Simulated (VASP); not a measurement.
# Fe3W (Pm-3m) in VASP: further runs, part 2 of 3

VASP 6.6.1.

## (3) Single point, PBEsol, collinear spin, zero start

File INCAR:

```
PREC = Accurate
ENCUT = 520
EDIFF = 1E-6
ISMEAR = -1
SIGMA = 0.05
LREAL = False
LASPH = True
NELM = 150
ALGO = Normal
ISIF = 2
LWAVE = False
LCHARG = False
ISPIN = 2
MAGMOM = 0 0 0 0
LORBIT = 11
NUPDOWN = 0.0
LMAXMIX = 4
GGA = PS
NBANDS = 31
```

File KPOINTS:

```
Automatic mesh
0
Gamma
  8 8 8
```

File POSCAR:

```
Fe3W
1.0
    3.6335815567      0.0000000000      0.0000000000
    0.0000000000      3.6335815567      0.0000000000
    0.0000000000      0.0000000000      3.6335815567
Fe W
3 1
Direct
    0.0000000000      0.5000000000      0.5000000000
    0.5000000000      0.0000000000      0.5000000000
    0.5000000000      0.5000000000      0.0000000000
    0.0000000000      0.0000000000      0.0000000000
```

Potentials or basis: VASP PAW PBE potentials, release 64 (Fe, W_sv).

Command:

```bash
cat potpaw_PBE.64/Fe/POTCAR potpaw_PBE.64/W_sv/POTCAR > POTCAR
mpirun -np 1 vasp_std > vasp.out
```

OUTCAR:

```text
PREC = Accurate
   ENCUT = 520
   EDIFF = 1E-6
   ISMEAR = -1
   LREAL = False
   LASPH = True
   NELM = 150
   ISIF = 2
   ISPIN = 2
   LORBIT = 11
   NUPDOWN = 0.0
   GGA = PS

 ion  position               nearest neighbor table
   1  0.000  0.500  0.500-   2 2.57   3 2.57   4 2.57   3 2.57   4 2.57   2 2.57   4 2.57   4 2.57
                             2 2.57   3 2.57   3 2.57   2 2.57
   2  0.500  0.000  0.500-   1 2.57   3 2.57   4 2.57   3 2.57   4 2.57   1 2.57   3 2.57   3 2.57
                             1 2.57   4 2.57   4 2.57   1 2.57
   3  0.500  0.500  0.000-   1 2.57   2 2.57   4 2.57   1 2.57   2 2.57   2 2.57   4 2.57   2 2.57
                             1 2.57   4 2.57   1 2.57   4 2.57
   4  0.000  0.000  0.000-   1 2.57   2 2.57   3 2.57   1 2.57   2 2.57   1 2.57   3 2.57   1 2.57
                             2 2.57   3 2.57   2 2.57   3 2.57

  LATTYP: Found a simple cubic cell.
 ALAT       =     3.6335815567

  Lattice vectors:

 A1 = (   3.6335815567,   0.0000000000,   0.0000000000)
 A2 = (   0.0000000000,   3.6335815567,   0.0000000000)
 A3 = (   0.0000000000,   0.0000000000,   3.6335815567)

Analysis of symmetry for initial positions (statically):
=====================================================================
 Subroutine PRICEL returns:
 Original cell was already a primitive cell.

 Routine SETGRP: Setting up the symmetry group for a
 simple cubic supercell.

 Subroutine GETGRP returns: Found 48 space group operations
 (whereof 48 operations were pure point group operations)
 out of a pool of 48 trial point group operations.

The static configuration has the point symmetry O_h .

Analysis of symmetry for dynamics (positions and initial velocities):
=====================================================================
 Subroutine PRICEL returns:
 Original cell was already a primitive cell.

 Routine SETGRP: Setting up the symmetry group for a
 simple cubic supercell.

 Subroutine GETGRP returns: Found 48 space group operations
 (whereof 48 operations were pure point group operations)
 out of a pool of 48 trial point group operations.

The dynamic configuration has the point symmetry O_h .

Analysis of structural, dynamic, and magnetic symmetry:
=====================================================================
 Subroutine PRICEL returns:
 Original cell was already a primitive cell.

 Routine SETGRP: Setting up the symmetry group for a
 simple cubic supercell.

 Subroutine GETGRP returns: Found 48 space group operations
 (whereof 48 operations were pure point group operations)
 out of a pool of 48 trial point group operations.

The overall configuration has the point symmetry O_h .

 Subroutine INISYM returns: Found 48 space group operations
 (whereof 48 operations are pure point group operations),
 and found     1 'primitive' translations

----------------------------------------------------------------------------------------

                                     Primitive cell

  volume of cell :      47.9739

  direct lattice vectors                    reciprocal lattice vectors
     3.633581557  0.000000000  0.000000000     0.275210556  0.000000000  0.000000000
     0.000000000  3.633581557  0.000000000     0.000000000  0.275210556  0.000000000
     0.000000000  0.000000000  3.633581557     0.000000000  0.000000000  0.275210556

  length of vectors
     3.633581557  3.633581557  3.633581557     0.275210556  0.275210556  0.275210556
[... 88 lines left out ...]
   NSW    =      0    number of steps for IOM
   IBRION =     -1    ionic relax: 0-MD 1-quasi-New 2-CG
   NFREE  =      0    steps in history (QN), initial steepest desc. (CG)
   ISIF   =      2    stress and relaxation
   ISYM   =      2    0-nonsym 1-usesym 2-fastsym
   POTIM  = 0.5000    time-step for ionic-motion
   TEBEG  =    0.0;   TEEND  =   0.0 temperature during run
   PSTRESS=    0.0 pullay stress
   NELECT =      38.0000    total number of electrons
   NUPDOWN=       0.0000    fix difference up-down
   EMIN   =  10.00;   EMAX   =-10.00  energy-range for DOS
   EFERMI =   0.00;   METHOD = LEGACY
   ISMEAR =    -1;   SIGMA  =   0.05  broadening in eV -4-tet -1-fermi 0-gaus
   EFERMI_NEDOS =   21; number of points for ismear=-14 and -15
   IALGO  =     38    algorithm
   IMIX   =      4    mixing-type and parameters
     AMIX     =   0.40;   BMIX     =  1.00
     AMIX_MAG =   1.60;   BMIX_MAG =  1.00
  volume/ion in A,a.u.               =      11.99        80.94
  Fermi-wavevector in a.u.,A,eV,Ry     =   1.514727  2.862420 31.217190  2.294399
  Thomas-Fermi vector in A             =   2.624346
   LORBIT       =     11    0 simple, 1 ext, 2 COOP (PROOUT), +10 PAW based schemes
   GGA     = PS    functional components
   LHFCALC =     F    Hartree Fock is set to
   AEXX    =    0.0000 exact exchange contribution
   IVDW    =     0    specifies the selected vdW correction
   LEPSILON=     F    determine dielectric tensor
   LRPA    =     F    only Hartree local field effects (RPA)
 spin polarized calculation
  energy-cutoff  :      520.00
  volume of cell :       47.97
 maximum number of plane-waves:      1328
 NGX is ok and might be reduce to    28
   NGX = 13   NGY = 13   NGZ = 13

 number of electron      37.9999990 magnetization       0.0000000

 number of electron      37.9999990 magnetization      -0.0000000

 Free energy of the ion-electron system (eV)
  ---------------------------------------------------
  ext. energy  EPLUGINS =         0.00000000
  ---------------------------------------------------
  free energy    TOTEN  =       -40.40973917 eV

  energy without entropy =      -40.35561545  energy(sigma->0) =      -40.38267731

 E-fermi :   7.5922     XC(G=0): -13.6871

 val. band max:        7.5916773890   @ k =   0.3750   0.1250   0.0000
 cond. band min:       7.5950672215   @ k =   0.1250   0.1250   0.1250
 fundamental gap:      0.0033898325
 Fermi energy:         7.5922063126

 spin component 1

 k-point     1 :       0.0000    0.0000    0.0000
  band No.  band energies     occupation
      1     -66.3012      1.00000
      2     -30.4905      1.00000
      3     -30.4905      1.00000
      4     -30.4905      1.00000
      5      -1.1306      1.00000
      6       2.3169      1.00000
[... 805 lines left out ...]
     30      18.6844      0.00000
     31      19.8546      0.00000

 [... further k-points ...]

 spin component 2

 k-point     1 :       0.0000    0.0000    0.0000
  band No.  band energies     occupation
      1     -66.3012      1.00000
      2     -30.4905      1.00000
      3     -30.4905      1.00000
      4     -30.4905      1.00000
      5      -1.1306      1.00000
      6       2.3169      1.00000
[... 805 lines left out ...]
     30      18.6844      0.00000
     31      19.8546      0.00000

 [... further k-points ...]

------------------------ aborting loop because EDIFF is reached ----------------------------------------

  FORCE on cell =-STRESS in cart. coord.  units (eV):
  Direction    XX          YY          ZZ          XY          YZ          ZX
  --------------------------------------------------------------------------------------
  -------------------------------------------------------------------------------------
  Total       -4.9292241     -4.9292241     -4.9292241      0.0000000     -0.0000000      0.0000000
  in kB     -164.6206867   -164.6206867   -164.6206867      0.0000000     -0.0000000      0.0000000
  external PRESSURE =    -164.6206867 kB  Pullay stress =       0.0000000 kB

 VOLUME and BASIS-vectors are now :
 -----------------------------------------------------------------------------
  energy-cutoff  :      520.00
  volume of cell :       47.97
      direct lattice vectors                 reciprocal lattice vectors
     3.633581557  0.000000000  0.000000000     0.275210556  0.000000000  0.000000000
     0.000000000  3.633581557  0.000000000     0.000000000  0.275210556  0.000000000
     0.000000000  0.000000000  3.633581557     0.000000000  0.000000000  0.275210556

 POSITION                                       TOTAL-FORCE (eV/Angst)
 -----------------------------------------------------------------------------------
      0.00000      1.81679      1.81679         0.000000      0.000000      0.000000
      1.81679      0.00000      1.81679         0.000000      0.000000      0.000000
      1.81679      1.81679      0.00000         0.000000      0.000000      0.000000
      0.00000      0.00000      0.00000         0.000000      0.000000      0.000000
 -----------------------------------------------------------------------------------
    total drift:                                0.000000      0.000000      0.000000

  FREE ENERGIE OF THE ION-ELECTRON SYSTEM (eV)
  ---------------------------------------------------
  free  energy   TOTEN  =       -40.4097391689 eV

  energy  without entropy=      -40.3556154538  energy(sigma->0) =      -40.38267731

 total charge

# of ion       s       p       d       tot
------------------------------------------
    1        0.508   0.590   6.332   7.430
    2        0.508   0.590   6.332   7.430
    3        0.508   0.590   6.332   7.430
    4        2.445   6.325   3.291  12.060
--------------------------------------------------
tot          3.969   8.094  22.287  34.350

 magnetization (x)

# of ion       s       p       d       tot
------------------------------------------
    1       -0.000   0.000  -0.000  -0.000
    2       -0.000   0.000  -0.000  -0.000
    3       -0.000   0.000  -0.000  -0.000
    4       -0.000  -0.000  -0.000  -0.000
--------------------------------------------------
tot         -0.000   0.000  -0.000  -0.000
```

OSZICAR:

```text
N       E                     dE             d eps       ncg     rms          rms(c)
DAV:   1     0.313410416365E+03    0.31341E+03   -0.16774E+04  4348   0.155E+03
DAV:   2    -0.255996197925E+02   -0.33901E+03   -0.32083E+03  4382   0.384E+02
DAV:   3    -0.462732203215E+02   -0.20674E+02   -0.18938E+02  4886   0.111E+02
DAV:   4    -0.467460712162E+02   -0.47285E+00   -0.46978E+00  4933   0.178E+01
DAV:   5    -0.467548962008E+02   -0.88250E-02   -0.88244E-02  5482   0.225E+00    0.326E+01
DAV:   6    -0.499429518614E+02   -0.31881E+01   -0.50176E+01  5048   0.995E+01    0.267E+01
DAV:   7    -0.410846760409E+02    0.88583E+01   -0.43172E+01  5364   0.643E+01    0.908E+00
DAV:   8    -0.404546179430E+02    0.63006E+00   -0.15534E+00  6031   0.142E+01    0.220E+00
DAV:   9    -0.404169176796E+02    0.37700E-01   -0.73230E-02  6072   0.230E+00    0.102E+00
DAV:  10    -0.404101483872E+02    0.67693E-02   -0.35697E-03  4617   0.479E-01    0.304E-01
DAV:  11    -0.404097494602E+02    0.39893E-03   -0.52694E-04  6319   0.188E-01    0.649E-02
DAV:  12    -0.404097394597E+02    0.10001E-04   -0.80791E-05  4858   0.823E-02    0.241E-02
DAV:  13    -0.404097409013E+02   -0.14417E-05   -0.98325E-06  5685   0.322E-02    0.118E-02
DAV:  14    -0.404097393120E+02    0.15893E-05   -0.37467E-06  4627   0.193E-02    0.550E-03
DAV:  15    -0.404097391689E+02    0.14317E-06   -0.15779E-07  2499   0.475E-03
   1 F= -.40409739E+02 E0= -.40382677E+02  d E =-.541237E-01  mag=    -0.0000
```

stdout:

```text
POSCAR found type information on POSCAR FeW
 POSCAR found :  2 types and       4 ions
 scaLAPACK will be used
 -----------------------------------------------------------------------------
|                                                                             |
|                                                                             |
|     You enforced a specific xc type in the INCAR file but a different       |
|     I HOPE YOU KNOW WHAT YOU ARE DOING!                                     |
|                                                                             |
 -----------------------------------------------------------------------------

 LDA part: xc-table for (Slater+PW92), standard interpolation
 POSCAR, INCAR and KPOINTS ok, starting setup
 FFT: planning ... GRIDC
 FFT: planning ... GRID_SOFT
 FFT: planning ... GRID
 WAVECAR not read
 entering main loop
```

It took 45 s on 1 thread of AMD EPYC 9R45 (Zen 5), shared host; peak memory 0.19 GiB.

Results:

* Free energy: -40.4097 eV
* Pressure: -16.5 GPa
* Net moment: 0.00 μB per cell
* Valence electrons inside the program's atomic spheres: Fe 7.43; W 12.06

Caveat: the cell stands under tension; the PAW data sets were made with another functional, which shifts forces and pressure a little; spin-orbit coupling is left out, which moves the levels of the heavy elements; the total moment is fixed, so each spin has its own Fermi level.

## (4) Single point, PBEsol, collinear spin, ferrimagnetic start

File INCAR:

```
  PREC = Accurate
  ENCUT = 520
  EDIFF = 1E-6
  ISMEAR = -1
  SIGMA = 0.05
  LREAL = F
  LASPH = T
  NELM = 150
  ALGO = Normal
  ISIF = 2
  LWAVE = F
  LCHARG = F
  ISPIN = 2
  MAGMOM = 3 3 3 -1
  LORBIT = 11
  LMAXMIX = 4
  GGA = PS
  NBANDS = 31
```

File KPOINTS:

```
regular mesh
0
Gamma
  8 8 8
```

POSCAR is that of step 3.

Potentials or basis: VASP PAW PBE potentials, release 64 (Fe, W_sv).

Command:

```bash
cat potpaw_PBE.64/Fe/POTCAR potpaw_PBE.64/W_sv/POTCAR > POTCAR
mpirun -np 1 vasp_std > vasp.out
```

OUTCAR:

```text
PREC = Accurate
   ENCUT = 520
   EDIFF = 1E-6
   ISMEAR = -1
   LREAL = F
   LASPH = T
   NELM = 150
   ISIF = 2
   ISPIN = 2
   LORBIT = 11
   GGA = PS

 ion  position               nearest neighbor table
   1  0.000  0.500  0.500-   2 2.57   3 2.57   4 2.57   3 2.57   4 2.57   2 2.57   4 2.57   4 2.57
                             2 2.57   3 2.57   3 2.57   2 2.57
   2  0.500  0.000  0.500-   1 2.57   3 2.57   4 2.57   3 2.57   4 2.57   1 2.57   3 2.57   3 2.57
                             1 2.57   4 2.57   4 2.57   1 2.57
   3  0.500  0.500  0.000-   1 2.57   2 2.57   4 2.57   1 2.57   2 2.57   2 2.57   4 2.57   2 2.57
                             1 2.57   4 2.57   1 2.57   4 2.57
   4  0.000  0.000  0.000-   1 2.57   2 2.57   3 2.57   1 2.57   2 2.57   1 2.57   3 2.57   1 2.57
[... 1868 lines left out ...]

 POSITION                                       TOTAL-FORCE (eV/Angst)
 -----------------------------------------------------------------------------------
      0.00000      1.81679      1.81679         0.000000      0.000000      0.000000
      1.81679      0.00000      1.81679         0.000000      0.000000      0.000000
      1.81679      1.81679      0.00000         0.000000      0.000000      0.000000
      0.00000      0.00000      0.00000         0.000000      0.000000      0.000000
 -----------------------------------------------------------------------------------
    total drift:                                0.000000      0.000000      0.000000

  FREE ENERGIE OF THE ION-ELECTRON SYSTEM (eV)
  ---------------------------------------------------
  free  energy   TOTEN  =       -40.4880419062 eV

  energy  without entropy=      -40.4508097125  energy(sigma->0) =      -40.46942581

 total charge

# of ion       s       p       d       tot
------------------------------------------
    1        0.509   0.596   6.324   7.428
    2        0.509   0.596   6.324   7.428
    3        0.509   0.596   6.324   7.428
    4        2.446   6.327   3.294  12.068
--------------------------------------------------
tot          3.972   8.115  22.265  34.352

 magnetization (x)

# of ion       s       p       d       tot
------------------------------------------
    1       -0.000  -0.006   0.800   0.794
    2       -0.000  -0.006   0.800   0.794
    3       -0.000  -0.006   0.800   0.794
    4       -0.010  -0.019  -0.271  -0.301
--------------------------------------------------
tot         -0.011  -0.036   2.128   2.081
```

OSZICAR:

```text
N       E                     dE             d eps       ncg     rms          rms(c)
DAV:   1     0.315949935004E+03    0.31595E+03   -0.16834E+04  4348   0.156E+03
DAV:   2    -0.235278331554E+02   -0.33948E+03   -0.32071E+03  4375   0.385E+02
DAV:   3    -0.445001745837E+02   -0.20972E+02   -0.19224E+02  4916   0.112E+02
DAV:   4    -0.449685612780E+02   -0.46839E+00   -0.46516E+00  4921   0.178E+01
DAV:   5    -0.449773267937E+02   -0.87655E-02   -0.87638E-02  5486   0.224E+00    0.342E+01
DAV:   6    -0.489433024457E+02   -0.39660E+01   -0.44967E+01  5176   0.944E+01    0.267E+01
DAV:   7    -0.411096480842E+02    0.78337E+01   -0.35332E+01  5302   0.618E+01    0.101E+01
DAV:   8    -0.405265214825E+02    0.58313E+00   -0.15927E+00  5920   0.149E+01    0.345E+00
DAV:   9    -0.405052395292E+02    0.21282E-01   -0.50725E-02  5330   0.177E+00    0.158E+00
DAV:  10    -0.404886768735E+02    0.16563E-01   -0.14091E-02  6035   0.121E+00    0.630E-01
DAV:  11    -0.404880103151E+02    0.66656E-03   -0.19651E-03  4903   0.433E-01    0.137E-01
DAV:  12    -0.404880514850E+02   -0.41170E-04   -0.16596E-04  5277   0.131E-01    0.515E-02
DAV:  13    -0.404880497623E+02    0.17227E-05   -0.13283E-05  5045   0.327E-02    0.261E-02
DAV:  14    -0.404880428643E+02    0.68980E-05   -0.23803E-06  4162   0.170E-02    0.787E-03
DAV:  15    -0.404880419062E+02    0.95809E-06   -0.61302E-07  2401   0.928E-03
   1 F= -.40488042E+02 E0= -.40469426E+02  d E =-.372322E-01  mag=     2.0755
```

stdout:

```text
POSCAR found type information on POSCAR FeW
 POSCAR found :  2 types and       4 ions
 scaLAPACK will be used
 -----------------------------------------------------------------------------
|                                                                             |
|                                                                             |
|     You enforced a specific xc type in the INCAR file but a different       |
|     I HOPE YOU KNOW WHAT YOU ARE DOING!                                     |
|                                                                             |
 -----------------------------------------------------------------------------

 LDA part: xc-table for (Slater+PW92), standard interpolation
 POSCAR, INCAR and KPOINTS ok, starting setup
 FFT: planning ... GRIDC
 FFT: planning ... GRID_SOFT
 FFT: planning ... GRID
 WAVECAR not read
 entering main loop
```

It took 47 s on 1 thread of AMD EPYC 9R45 (Zen 5), shared host; peak memory 0.2 GiB.

What came out:

```yaml
Free_energy: -40.4880 eV
Pressure: -13.7 GPa
Net_moment: 2.08 μB per cell
Site_moments: Fe +0.79; W -0.30 μB
Valence_electrons_inside_the_program's_atomic_spheres: Fe 7.43; W 12.07
```

Levels at points of the mesh, in eV from the Fermi level:
Spin up:
```tsv
k point	band 18	band 19	band 20	band 21	band 22	band 23
(0.00, 0.00, 0.00)	0.67	0.67	0.67	2.14	2.14	2.99
(0.50, 0.00, 0.00)	-0.74	-0.74	-0.28	0.38	0.38	0.67
(0.50, 0.50, 0.00)	-1.22	-1.22	-0.61	-0.44	1.00	1.00
(0.50, 0.50, 0.50)	0.36	0.36	0.36	0.49	0.49	0.49
```
Spin down:
| k point | band 15 | band 16 | band 17 | band 18 | band 19 | band 20 | band 21 | band 22 |
| --- | --- | --- | --- | --- | --- | --- | --- | --- |
| (0.00, 0.00, 0.00) | 0.62 | 0.62 | 1.24 | 1.32 | 1.32 | 1.32 | 2.76 | 2.76 |
| (0.50, 0.00, 0.00) | -0.56 | -0.28 | -0.14 | -0.14 | 0.10 | 0.61 | 0.61 | 0.88 |
| (0.50, 0.50, 0.00) | -1.67 | -1.55 | -0.28 | -0.13 | -0.13 | 0.03 | 0.17 | 1.18 |
| (0.50, 0.50, 0.50) | -0.97 | -0.97 | -0.09 | 0.51 | 0.51 | 0.51 | 1.16 | 1.16 |

Caveat: the cell stands under tension; the PAW data sets were made with another functional, which shifts forces and pressure a little; spin-orbit coupling is left out, which moves the levels of the heavy elements.

[end of part 2 of 3]
